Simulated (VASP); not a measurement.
# SiC (Moissanite 3C) (I-4m2) in VASP: single point with LDA

Aim: the single point of SiC (Moissanite 3C) with LDA.

Program: VASP 6.6.1. These are calculated values, not measurements. Logs are shortened: lines on timing, memory, paths and dates and some standing lists are left out, and cuts for length are marked.

**1. The cell of the first run**

Symmetry: I-4m2, No. 119, tetragonal system. The conventional cell has a = 3.051 Å, b = 3.051 Å, c = 4.386 Å, α = 90.00°, β = 90.00°, γ = 90.00°. Si (site symmetry -4m2) has 4 C at 1.88 Å as nearest neighbours. C (site symmetry -4m2) is surrounded by 4 Si at 1.88 Å.

**2. Single point, LDA (biaxial strain -1%)**

Input file INCAR:

```
  ALGO = Normal
  EDIFF = 1E-7
  ENCUT = 520
  GGA = CA
  ISIF = 2
  ISMEAR = 0
  LASPH = T
  LCHARG = T
  LELF = T
  LREAL = F
  LUSENCCL = F
  LVHAR = T
  LWAVE = F
  NBANDS = 11
  NELM = 60
  PREC = Accurate
  SIGMA = 0.01
```

Input file KPOINTS:

```
k-points
0
Gamma
  8 8 8
```

Input file POSCAR:

```
SiC
1.0
    0.0000000000      2.1572100000      2.1930522484
    2.1572100000      0.0000000000      2.1930522484
    2.1572100000      2.1572100000      0.0000000000
Si C
1 1
Direct
    0.0000000000      0.0000000000      0.0000000000
    0.7500000000      0.7500000000      0.7500000000
```

Potentials or basis: VASP PAW LDA potentials, release 64 (Si, C).

Run with:

```bash
cat potpaw_LDA.64/Si/POTCAR potpaw_LDA.64/C/POTCAR > POTCAR
mpirun -np 1 vasp_std > vasp.out
```

OUTCAR:

```text
EDIFF = 1E-7
   ENCUT = 520
   GGA = CA
   ISIF = 2
   ISMEAR = 0
   LASPH = T
   LREAL = F
   NELM = 60
   PREC = Accurate

 ion  position               nearest neighbor table
   1  0.000  0.000  0.000-   2 1.88   2 1.88   2 1.88   2 1.88
   2  0.750  0.750  0.750-   1 1.88   1 1.88   1 1.88   1 1.88

  LATTYP: Found a body centered tetragonal cell.
 ALAT       =     3.0507556389
 C/A-ratio  =     1.4377108546

  Lattice vectors:

 A1 = (  -2.1572100000,   0.0000000000,   2.1930522484)
 A2 = (   2.1572100000,   0.0000000000,   2.1930522484)
 A3 = (   0.0000000000,   2.1572100000,  -2.1930522484)

Analysis of symmetry for initial positions (statically):
=====================================================================
 Subroutine PRICEL returns:
 Original cell was already a primitive cell.

 Routine SETGRP: Setting up the symmetry group for a
 body centered tetragonal supercell.

 Subroutine GETGRP returns: Found  8 space group operations
 (whereof  8 operations were pure point group operations)
 out of a pool of 16 trial point group operations.

The static configuration has the point symmetry D_2d.

Analysis of symmetry for dynamics (positions and initial velocities):
=====================================================================
 Subroutine PRICEL returns:
 Original cell was already a primitive cell.

 Routine SETGRP: Setting up the symmetry group for a
 body centered tetragonal supercell.

 Subroutine GETGRP returns: Found  8 space group operations
 (whereof  8 operations were pure point group operations)
 out of a pool of 16 trial point group operations.

The dynamic configuration has the point symmetry D_2d.

 Subroutine INISYM returns: Found  8 space group operations
 (whereof  8 operations are pure point group operations),
 and found     1 'primitive' translations

----------------------------------------------------------------------------------------

                                     Primitive cell

  volume of cell :      20.4110

  direct lattice vectors                    reciprocal lattice vectors
     0.000000000  2.157210000  2.193052248    -0.231780865  0.231780865  0.227992744
     2.157210000  0.000000000  2.193052248     0.231780865 -0.231780865  0.227992744
     2.157210000  2.157210000  0.000000000     0.231780865  0.231780865 -0.227992744

  length of vectors
     3.076204341  3.076204341  3.050755639     0.399281142  0.399281142  0.399281142

  position of ions in fractional coordinates (direct lattice)
     0.000000000  0.000000000  0.000000000
     0.750000000  0.750000000  0.750000000

  ion indices of the primitive-cell ions
   primitive index   ion index
                 1           1
                 2           2

----------------------------------------------------------------------------------------

 KPOINTS: k-points

Automatic generation of k-mesh.
 Grid dimensions read from file:
 generate k-points for:    8    8    8

 Generating k-lattice:

  Cartesian coordinates                     Fractional coordinates (reciprocal lattice)
    -0.028972608  0.028972608  0.028499093     0.125000000  0.000000000  0.000000000
     0.028972608 -0.028972608  0.028499093     0.000000000  0.125000000  0.000000000
     0.028972608  0.028972608 -0.028499093     0.000000000  0.000000000  0.125000000

  Length of vectors
     0.049910143  0.049910143  0.049910143

  Shift w.r.t. Gamma in fractional coordinates (k-lattice)
     0.000000000  0.000000000  0.000000000

 Subroutine IBZKPT returns following result:
 ===========================================

 Found     59 irreducible k-points:

 Following reciprocal coordinates:
            Coordinates               Weight
  0.000000  0.000000  0.000000      1.000000
  0.125000  0.000000  0.000000      8.000000
  0.250000  0.000000  0.000000      8.000000
  0.375000  0.000000  0.000000      8.000000
  0.500000  0.000000  0.000000      4.000000
  0.125000  0.125000  0.000000      2.000000
[... 16 lines left out ...]
  0.250000  0.000000  0.125000     16.000000
  0.375000  0.000000  0.125000     16.000000
 [... further k-points ...]
   k-points           NKPTS =     59   k-points in BZ     NKDIM =     59   number of bands    NBANDS=     11
   number of dos      NEDOS =    301   number of ions     NIONS =      2
   total plane-waves  NPLWV =  13824
   dimension x,y,z NGX =    24 NGY =   24 NGZ =   24
   dimension x,y,z NGXF=    48 NGYF=   48 NGZF=   48
   ions per type =               1   1
   NGX,Y,Z   is equivalent  to a cutoff of  12.97, 12.97, 13.08 a.u.
   NGXF,Y,Z  is equivalent  to a cutoff of  25.94, 25.94, 26.16 a.u.
 SYSTEM =  unknown system
   PREC   = accura    normal or accurate (medium, high low for compatibility)
   ISTART =      0    job   : 0-new  1-cont  2-samecut
   ICHARG =      2    charge: 1-file 2-atom 10-const
   ISPIN  =      1    spin polarized calculation?
   LNONCOLLINEAR =      F non collinear calculations
   LSORBIT =      F    spin-orbit coupling
   LASPH  =      T    aspherical Exc in radial PAW
   ENCUT  =  520.0 eV  38.22 Ry    6.18 a.u.   5.72  5.72  5.67*2*pi/ulx,y,z
   NELM   =     60;   NELMIN=  2; NELMDL= -5     # of ELM steps
   EDIFF  = 0.1E-06   stopping-criterion for ELM
   LREAL  =      F    real-space projection
   EDIFFG = 0.1E-05   stopping-criterion for IOM
   NSW    =      0    number of steps for IOM
   IBRION =     -1    ionic relax: 0-MD 1-quasi-New 2-CG
   NFREE  =      0    steps in history (QN), initial steepest desc. (CG)
   ISIF   =      2    stress and relaxation
   ISYM   =      2    0-nonsym 1-usesym 2-fastsym
   POTIM  = 0.5000    time-step for ionic-motion
   TEBEG  =    0.0;   TEEND  =   0.0 temperature during run
   PSTRESS=    0.0 pullay stress
   NELECT =       8.0000    total number of electrons
   NUPDOWN=      -1.0000    fix difference up-down
   EMIN   =  10.00;   EMAX   =-10.00  energy-range for DOS
   EFERMI =   0.00;   METHOD = LEGACY
   ISMEAR =     0;   SIGMA  =   0.01  broadening in eV -4-tet -1-fermi 0-gaus
   EFERMI_NEDOS =   21; number of points for ismear=-14 and -15
   IALGO  =     38    algorithm
   IMIX   =      4    mixing-type and parameters
     AMIX     =   0.40;   BMIX     =  1.00
     AMIX_MAG =   1.60;   BMIX_MAG =  1.00
  volume/ion in A,a.u.               =      10.21        68.87
  Fermi-wavevector in a.u.,A,eV,Ry     =   1.198074  2.264031 19.529540  1.435381
  Thomas-Fermi vector in A             =   2.333972
   LORBIT       =      0    0 simple, 1 ext, 2 COOP (PROOUT), +10 PAW based schemes
   GGA     = CA    functional components
   LHFCALC =     F    Hartree Fock is set to
   AEXX    =    0.0000 exact exchange contribution
   IVDW    =     0    specifies the selected vdW correction
   LEPSILON=     F    determine dielectric tensor
   LRPA    =     F    only Hartree local field effects (RPA)
 non-spin polarized calculation
 Gauss-broadening in eV      SIGMA  =   0.01
  energy-cutoff  :      520.00
  volume of cell :       20.41
 maximum number of plane-waves:       562
   NGX = 11   NGY = 11   NGZ = 11

 number of electron       8.0000000 magnetization

 Free energy of the ion-electron system (eV)
  ---------------------------------------------------
  ext. energy  EPLUGINS =         0.00000000
  ---------------------------------------------------
  free energy    TOTEN  =       -16.63813165 eV

  energy without entropy =      -16.63813165  energy(sigma->0) =      -16.63813165

 E-fermi :   8.4057     XC(G=0): -11.6148

 val. band max:        8.2585891945   @ k =   0.0000   0.0000   0.0000
 cond. band min:       9.4622768353   @ k =   0.5000   0.0000   0.5000
 fundamental gap:      1.2036876408
 Fermi energy:         8.4056677899

 k-point     1 :       0.0000    0.0000    0.0000
  band No.  band energies     occupation
      1      -7.2040      2.00000
      2       8.1434      2.00000
      3       8.2586      2.00000
      4       8.2586      2.00000
      5      14.6705      0.00000
      6      15.4922      0.00000
      7      15.4922      0.00000
      8      15.5336      0.00000
      9      22.4933      0.00000
     10      23.0105      0.00000
     11      24.6028      0.00000

 k-point     2 :       0.1250    0.0000    0.0000
  band No.  band energies     occupation
      1      -6.8949      2.00000
      2       6.7447      2.00000
      3       7.9689      2.00000
      4       8.0674      2.00000
      5      14.7986      0.00000
      6      15.8466      0.00000
      7      15.8575      0.00000
      8      16.1141      0.00000
      9      21.3127      0.00000
     10      21.6894      0.00000
     11      24.1989      0.00000

 k-point     3 :       0.2500    0.0000    0.0000
  band No.  band energies     occupation
      1      -5.9892      2.00000
      2       3.9254      2.00000
      3       7.5363      2.00000
      4       7.6836      2.00000
      5      14.2691      0.00000
      6      16.0336      0.00000
      7      16.1715      0.00000
      8      17.5983      0.00000
      9      21.2799      0.00000
     10      21.3732      0.00000
     11      23.3146      0.00000

 k-point     4 :       0.3750    0.0000    0.0000
  band No.  band energies     occupation
      1      -4.6018      2.00000
      2       1.1491      2.00000
      3       7.1872      2.00000
      4       7.3755      2.00000
      5      13.8482      0.00000
      6      15.5658      0.00000
      7      15.7797      0.00000
      8      18.2058      0.00000
      9      23.2562      0.00000
     10      23.3144      0.00000
     11      23.7626      0.00000
[... 239 lines left out ...]
 k-point    22 :       0.1250    0.0000    0.1250
  band No.  band energies     occupation
      1      -6.7875      2.00000
      2       7.1737      2.00000
      3       7.4413      2.00000
      4       7.5312      2.00000
      5      14.3681      0.00000
      6      15.5749      0.00000
      7      16.4690      0.00000
      8      16.6733      0.00000
      9      19.8431      0.00000
     10      23.0751      0.00000
     11      25.9180      0.00000

 k-point    23 :       0.2500    0.0000    0.1250
  band No.  band energies     occupation
      1      -6.0754      2.00000
      2       4.9211      2.00000
      3       6.9226      2.00000
      4       7.2593      2.00000
      5      13.8845      0.00000
      6      15.8894      0.00000
      7      16.8745      0.00000
      8      17.2959      0.00000
      9      19.8900      0.00000
     10      23.0645      0.00000
     11      25.2858      0.00000

 k-point    24 :       0.3750    0.0000    0.1250
  band No.  band energies     occupation
      1      -4.8296      2.00000
      2       2.1791      2.00000
      3       6.5837      2.00000
      4       6.7185      2.00000
      5      13.5627      0.00000
      6      15.8727      0.00000
      7      16.9598      0.00000
      8      17.6228      0.00000
      9      21.2805      0.00000
     10      24.4763      0.00000
     11      25.1092      0.00000

 [... further k-points ...]
[... 5 lines left out ...]
  --------------------------------------------------------------------------------------
  -------------------------------------------------------------------------------------
  Total        0.0539408      0.0539408     -0.5114370      0.0000000     -0.0000000      0.0000000
  in kB        4.2341283      4.2341283    -40.1456899      0.0000000     -0.0000000      0.0000000
  external PRESSURE =     -10.5591445 kB  Pullay stress =       0.0000000 kB

 VOLUME and BASIS-vectors are now :
 -----------------------------------------------------------------------------
  energy-cutoff  :      520.00
  volume of cell :       20.41
      direct lattice vectors                 reciprocal lattice vectors
     0.000000000  2.157210000  2.193052248    -0.231780865  0.231780865  0.227992744
     2.157210000  0.000000000  2.193052248     0.231780865 -0.231780865  0.227992744
     2.157210000  2.157210000  0.000000000     0.231780865  0.231780865 -0.227992744

 POSITION                                       TOTAL-FORCE (eV/Angst)
 -----------------------------------------------------------------------------------
      0.00000      0.00000      0.00000        -0.000000     -0.000000     -0.000000
      3.23582      3.23582      3.28958         0.000000      0.000000      0.000000
 -----------------------------------------------------------------------------------
    total drift:                               -0.000000     -0.000000     -0.000000

  FREE ENERGIE OF THE ION-ELECTRON SYSTEM (eV)
  ---------------------------------------------------
  free  energy   TOTEN  =       -16.6381316497 eV

  energy  without entropy=      -16.6381316497  energy(sigma->0) =      -16.63813165
```

Run time: 66 s. Hardware: 1 × NVIDIA H100 80GB with 1 thread of AMD EPYC 7R13 (Zen 3), shared host; peak memory 1.2 GiB.

Results:

| Quantity | Value |
| --- | --- |
| Free energy | -16.6381 eV |
| Pressure | -1.1 GPa |
| Band gap on the k mesh | 1.20 eV, indirect (least direct gap 4.50 eV) |

Stress tensor (GPa, compression positive):
```
 0.42  0.00  0.00
 0.00  0.42  0.00
 0.00  0.00 -4.01
```

A k mesh can miss the band edges.
